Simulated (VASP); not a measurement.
## Li2O: Li into a neighbouring Li vacancy

How hard is this move in Li2O: Li into a neighbouring Li vacancy? Both ends are relaxed first, then a band of images between them. The start is a computed cell from the Materials Project.

Main program and level: VASP 6.6.1; PBEsol; plane waves and PAW (O, Li).

### Step 1. The host crystal

The structure is cubic, space group Fm-3m (No. 225). Conventional cell: a = 4.654 Å, b = 4.654 Å, c = 4.654 Å, α = 90.00°, β = 90.00°, γ = 90.00°. O has 8 Li at 2.02 Å nearest. Nearest to Li lie 4 O at 2.02 Å. Farther neighbours and most contacts between anions are not listed.

Coordinates:

```
O Li
1.0
     0.00000    2.32685    2.32685
     2.32685    0.00000    2.32685
     2.32685    2.32685    0.00000
O Li
1 2
Cartesian
  0.0000 0.0000 0.0000
  1.1634 1.1634 1.1634
  3.4903 3.4903 3.4903
```

### Step 2. Relax the host

The later steps need the crystal at this functional's own lattice; a raised cutoff keeps the stress reliable while the cell changes.

The input, INCAR:

```
SYSTEM = Li2O
PREC = Accurate
ENCUT = 520
EDIFF = 1E-06
NELM = 120
ISMEAR = 0
SIGMA = 0.1
LREAL = .FALSE.
ALGO = Normal
GGA = PS
NBANDS = 10
LORBIT = 11
LWAVE = .FALSE.
LCHARG = .FALSE.
KPAR = 6
IBRION = 2
NSW = 40
ISIF = 3
EDIFFG = -0.02
POTIM = 0.4
```

The input, POSCAR:

```
Li2O
1.0
    0.0000000000      2.3268543819      2.3268543819
    2.3268543819      0.0000000000      2.3268543819
    2.3268543819      2.3268543819      0.0000000000
O Li
1 2
Direct
    0.0000000000      0.0000000000      0.0000000000
    0.2500000000      0.2500000000      0.2500000000
    0.7500000000      0.7500000000      0.7500000000
```

The input, KPOINTS:

```
Automatic mesh
0
Gamma
7 7 7
0 0 0
```

Potentials, in the order of the species: O and Li (PBE family, release 64).

On the command line:

```sh
$ mpirun -np 6 vasp_std
```

Log:

```text
[banner, memory and clock lines left out]
running    6 mpi-ranks, on    1 nodes
 distrk:  each k-point on    1 cores,    6 groups
 distr:  one band on    1 cores,    1 groups

 POSCAR found type information on POSCAR O Li
 POSCAR found :  2 types and       3 ions
|                                                                             |
|           W    W    AA    RRRRR   N    N  II  N    N   GGGG   !!!           |
|           W    W   A  A   R    R  NN   N  II  NN   N  G    G  !!!           |
|           W    W  A    A  R    R  N N  N  II  N N  N  G       !!!           |
|           W WW W  AAAAAA  RRRRR   N  N N  II  N  N N  G  GGG   !            |
|           WW  WW  A    A  R   R   N   NN  II  N   NN  G    G                |
|           W    W  A    A  R    R  N    N  II  N    N   GGGG   !!!           |
|                                                                             |
|     For optimal performance we recommend to set                             |
|       NCORE = 2 up to number-of-cores-per-socket                            |
|     NCORE specifies how many cores store one orbital (NPAR=cpu/NCORE).      |
|     This setting can greatly improve the performance of VASP for DFT.       |
|     The default, NCORE=1 might be grossly inefficient on modern             |
|     multi-core architectures or massively parallel machines. Do your        |
|     Unfortunately you need to use the default for GW and RPA                |
|     calculations (for HF NCORE is supported but not extensively tested      |
|     yet).                                                                   |
|                                                                             |

|                                                                             |
|               ----> ADVICE to this user running VASP <----                  |
|                                                                             |
|     You enforced a specific xc type in the INCAR file but a different       |
|     [... a line on the potential file left out ...]
|     I HOPE YOU KNOW WHAT YOU ARE DOING!                                     |
|                                                                             |

 LDA part: xc-table for (Slater+PW92), standard interpolation
 POSCAR, INCAR and KPOINTS ok, starting setup
 FFT: planning ... GRIDC
 FFT: planning ... GRID_SOFT
 FFT: planning ... GRID
 WAVECAR not read
 entering main loop
       N       E                     dE             d eps       ncg     rms          rms(c)
DAV:   1     0.849052912799E+01    0.84905E+01   -0.35334E+03   400   0.671E+02
DAV:   2    -0.155668935429E+02   -0.24057E+02   -0.22599E+02   508   0.118E+02
DAV:   3    -0.162422354581E+02   -0.67534E+00   -0.67427E+00   460   0.183E+01
DAV:   4    -0.162434152930E+02   -0.11798E-02   -0.11798E-02   426   0.929E-01
DAV:   5    -0.162434179666E+02   -0.26735E-05   -0.26736E-05   444   0.452E-02    0.675E+00
DAV:   6    -0.147862671035E+02    0.14572E+01   -0.10874E+01   408   0.174E+01    0.288E+00
DAV:   7    -0.147245440138E+02    0.61723E-01   -0.22723E-01   408   0.334E+00    0.138E+00
DAV:   8    -0.147061840448E+02    0.18360E-01   -0.40926E-02   400   0.229E+00    0.269E-01
DAV:   9    -0.147058491355E+02    0.33491E-03   -0.20301E-04   440   0.124E-01    0.196E-01
DAV:  10    -0.147057457809E+02    0.10335E-03   -0.50190E-04   414   0.206E-01    0.179E-02
DAV:  11    -0.147057411579E+02    0.46230E-05   -0.12205E-05   440   0.180E-02    0.978E-03
DAV:  12    -0.147057408633E+02    0.29454E-06   -0.60363E-06   406   0.154E-02
   1 F= -.14705741E+02 E0= -.14705741E+02  d E =-.147057E+02
 curvature:   0.00 expect dE= 0.000E+00 dE for cont linesearch  0.000E+00
 trial: gam= 0.00000 g(F)=  0.148E-46 g(S)=  0.818E-02 ort = 0.000E+00 (trialstep = 0.100E+01)
 search vector abs. value=  0.818E-02
 bond charge predicted
       N       E                     dE             d eps       ncg     rms          rms(c)
DAV:   1    -0.147342920135E+02   -0.28551E-01   -0.40541E-01   418   0.509E+00    0.113E+00
DAV:   2    -0.147130339217E+02    0.21258E-01   -0.19982E-01   412   0.249E+00    0.175E-01
DAV:   3    -0.147121691303E+02    0.86479E-03   -0.60683E-03   404   0.559E-01    0.622E-02
DAV:   4    -0.147120825538E+02    0.86577E-04   -0.17032E-04   408   0.106E-01    0.230E-02
DAV:   5    -0.147120767956E+02    0.57582E-05   -0.27072E-05   410   0.308E-02    0.342E-03
DAV:   6    -0.147120775835E+02   -0.78788E-06   -0.15350E-07   204   0.386E-03
   2 F= -.14712078E+02 E0= -.14712078E+02  d E =-.633672E-02
 trial-energy change:   -0.006337  1 .order   -0.006301   -0.008177   -0.004426
 step:   2.0566(harm=  2.1798)  dis= 0.00000  next Energy=   -14.714458 (dE=-0.872E-02)
 bond charge predicted
       N       E                     dE             d eps       ncg     rms          rms(c)
DAV:   1    -0.147394055134E+02   -0.27329E-01   -0.45497E-01   418   0.541E+00    0.120E+00
DAV:   2    -0.147155434034E+02    0.23862E-01   -0.21947E-01   410   0.263E+00    0.178E-01
DAV:   3    -0.147146524766E+02    0.89093E-03   -0.62662E-03   404   0.579E-01    0.659E-02
DAV:   4    -0.147145553968E+02    0.97080E-04   -0.18593E-04   408   0.111E-01    0.240E-02
DAV:   5    -0.147145492193E+02    0.61776E-05   -0.29702E-05   406   0.323E-02    0.360E-03
DAV:   6    -0.147145500590E+02   -0.83968E-06   -0.16578E-07   206   0.403E-03
   3 F= -.14714550E+02 E0= -.14714550E+02  d E =-.880920E-02
 curvature:  -1.08 expect dE=-0.741E-05 dE for cont linesearch -0.741E-05
 trial: gam=-0.02816 g(F)=  0.128E-46 g(S)=  0.688E-05 ort = 0.237E-03 (trialstep = 0.121E+01)
 search vector abs. value=  0.588E-08
 reached required accuracy - stopping structural energy minimisation
```

Wall time 9 s (6 MPI ranks of AMD EPYC 7571, shared host); peak memory 0.64 GiB; 43 s of CPU time.

Lines that name or quote the potential files are left out of all logs, and their timing lines are given in words.

From OUTCAR (step 2):

```text
ion  position               nearest neighbor table
   1  0.000  0.000  0.000-   3 2.02   3 2.02   3 2.02   2 2.02   3 2.02   2 2.02   2 2.02   2 2.02

  LATTYP: Found a face centered cubic cell.
 ALAT       =     4.6537087638

 Subroutine GETGRP returns: Found 48 space group operations
 (whereof 48 operations were pure point group operations)

The static configuration has the point symmetry O_h .

 Found     20 irreducible k-points:

   k-points           NKPTS =     20   k-points in BZ     NKDIM =     20   number of bands    NBANDS=     10

   dimension x,y,z NGX =    24 NGY =   24 NGZ =   24
   dimension x,y,z NGXF=    48 NGYF=   48 NGZF=   48

   ENCUT  =  520.0 eV  38.22 Ry    6.18 a.u.   6.12  6.12  6.12*2*pi/ulx,y,z

   NELECT =       8.0000    total number of electrons

 k-points in reciprocal lattice and weights: Automatic mesh
   0.00000000  0.00000000  0.00000000       0.003
   0.14285714  0.00000000  0.00000000       0.023
   0.28571429  0.00000000  0.00000000       0.023
   0.42857143  0.00000000  0.00000000       0.023
   0.14285714  0.14285714  0.00000000       0.017
   0.28571429  0.14285714  0.00000000       0.070
   0.42857143  0.14285714  0.00000000       0.070
  -0.42857143  0.14285714  0.00000000       0.070
  -0.28571429  0.14285714  0.00000000       0.070
[...]
-0.42857143  0.42857143  0.14285714       0.070
  -0.28571429  0.42857143  0.14285714       0.070

 average (electrostatic) potential at core
       1 -71.2973       2 -25.7681       3 -25.7681

 E-fermi :   1.4226

 k-point     1 :       0.0000    0.0000    0.0000
  band No.  band energies     occupation
      1     -14.5038      2.00000
      2       0.9128      2.00000
      3       0.9128      2.00000
      4       0.9128      2.00000
      5       6.2001      0.00000
      6      12.8510      0.00000
      7      12.8510      0.00000
      8      12.8510      0.00000
      9      19.9822      0.00000
    ...

 k-point     2 :       0.1429    0.0000    0.0000
  band No.  band energies     occupation
      1     -14.4577      2.00000
      2       0.2513      2.00000
      3       0.8189      2.00000
      4       0.8189      2.00000
      5       6.7337      0.00000
      6      12.8769      0.00000
      7      13.1224      0.00000
      8      13.1224      0.00000
      9      18.3929      0.00000
    ...

 k-point     3 :       0.2857    0.0000    0.0000
  band No.  band energies     occupation
      1     -14.3467      2.00000
      2      -0.9721      2.00000
      3       0.6233      2.00000
      4       0.6233      2.00000
      5       7.9663      0.00000
      6      12.5079      0.00000
      7      13.3048      0.00000
      8      13.3048      0.00000
      9      17.8073      0.00000
    ...

  Total       -0.0133471     -0.0133471     -0.0133471      0.0000000      0.0000000     -0.0000000
  in kB       -0.8804897     -0.8804897     -0.8804897      0.0000000      0.0000000     -0.0000000
  external PRESSURE =      -0.8804897 kB  Pullay stress =       0.0000000 kB

  energy-cutoff  :      520.00
  volume of cell :       24.29
      direct lattice vectors                 reciprocal lattice vectors
     0.000000000  2.298517038  2.298517038    -0.217531561  0.217531561  0.217531561
     2.298517038  0.000000000  2.298517038     0.217531561 -0.217531561  0.217531561
     2.298517038  2.298517038 -0.000000000     0.217531561  0.217531561 -0.217531561

 POSITION                                       TOTAL-FORCE (eV/Angst)
 -----------------------------------------------------------------------------------
      0.00000      0.00000      0.00000         0.000000     -0.000000      0.000000
      1.14926      1.14926      1.14926        -0.000000     -0.000000      0.000000
      3.44778      3.44778      3.44778        -0.000000      0.000000     -0.000000
 -----------------------------------------------------------------------------------
    total drift:                               -0.000000     -0.000000      0.000000

  FREE ENERGIE OF THE ION-ELECTRON SYSTEM (eV)
  ---------------------------------------------------
  free  energy   TOTEN  =       -14.7145500590 eV

  energy  without entropy=      -14.7145500590  energy(sigma->0) =      -14.71455006

 reached required accuracy - stopping structural energy minimisation

 total charge
# of ion       s       p       d       tot
------------------------------------------
    1        1.530   3.488   0.000   5.018
    2        0.134   0.280   0.000   0.414
    3        0.134   0.280   0.000   0.414
--------------------------------------------------
tot          1.797   4.048   0.000   5.845

[... 3 further parts left out ...]
```

The gap is read on the k-mesh alone, so it is an upper bound where the band edges lie off the mesh. The PAW data sets were made with PBE, which is usual practice but a small mismatch for other functionals. The run keeps the 48 symmetry operations of its start, so it cannot find a distortion of lower symmetry.

The steps of the relaxation:

| step | energy less that of the first step (eV) | largest force (eV/Å) | pressure (GPa) | volume (Å³) |
| --- | --- | --- | --- | --- |
| 1 | 0.0000 | 0.0000 | -2.93 | 25.20 |
| 2 | -0.0063 | 0.0000 | -1.61 | 24.75 |
| 3 | -0.0088 | 0.0000 | -0.09 | 24.29 |

| conventional cell, symmetrised | before | after | change |
| --- | --- | --- | --- |
| a (Å) | 4.654 | 4.597 | -1.2 % |
| b (Å) | 4.654 | 4.597 | -1.2 % |
| c (Å) | 4.654 | 4.597 | -1.2 % |
| volume (Å³/atom) | 8.40 | 8.10 | -3.6 % |

The relaxed structure:

```xyz
3
Lattice="0.0000 2.2985 2.2985 2.2985 0.0000 2.2985 2.2985 2.2985 0.0000" Properties=species:S:1:pos:R:3 pbc="T T T"
O     0.0000    0.0000    0.0000
Li    1.1493    1.1493    1.1493
Li    3.4478    3.4478    3.4478
```

Numbers from this step:

```yaml
electronic_cycles: 24
electrons: 8
free_energy_toten: -14.71 eV
fermi_energy: 1.423 eV
metallic: no
gap_on_the_k_mesh: 5.037 eV
least_direct_gap_on_the_k_mesh: 5.287 eV
```

The run ended after 3 ionic steps, 0.009 eV below its first step, once forces and stress met EDIFFG = -0.02.

(Part 1 of 5 ends here.)

[Lines on the potential files, build, host, timing and source positions are cut from VASP's logs without a mark.]

[Logs are printed without paths, hosts, clocks, repeated set-up lines and the standing remarks that a program may print on its own settings, such as how far it seeks lower states.]

[Hosts, paths, dates, database ids (printed as entryN), source tags and the programs' standing remarks are cut or masked in the printed files.]

[Runs that stopped without an error message from VASP are left out.]
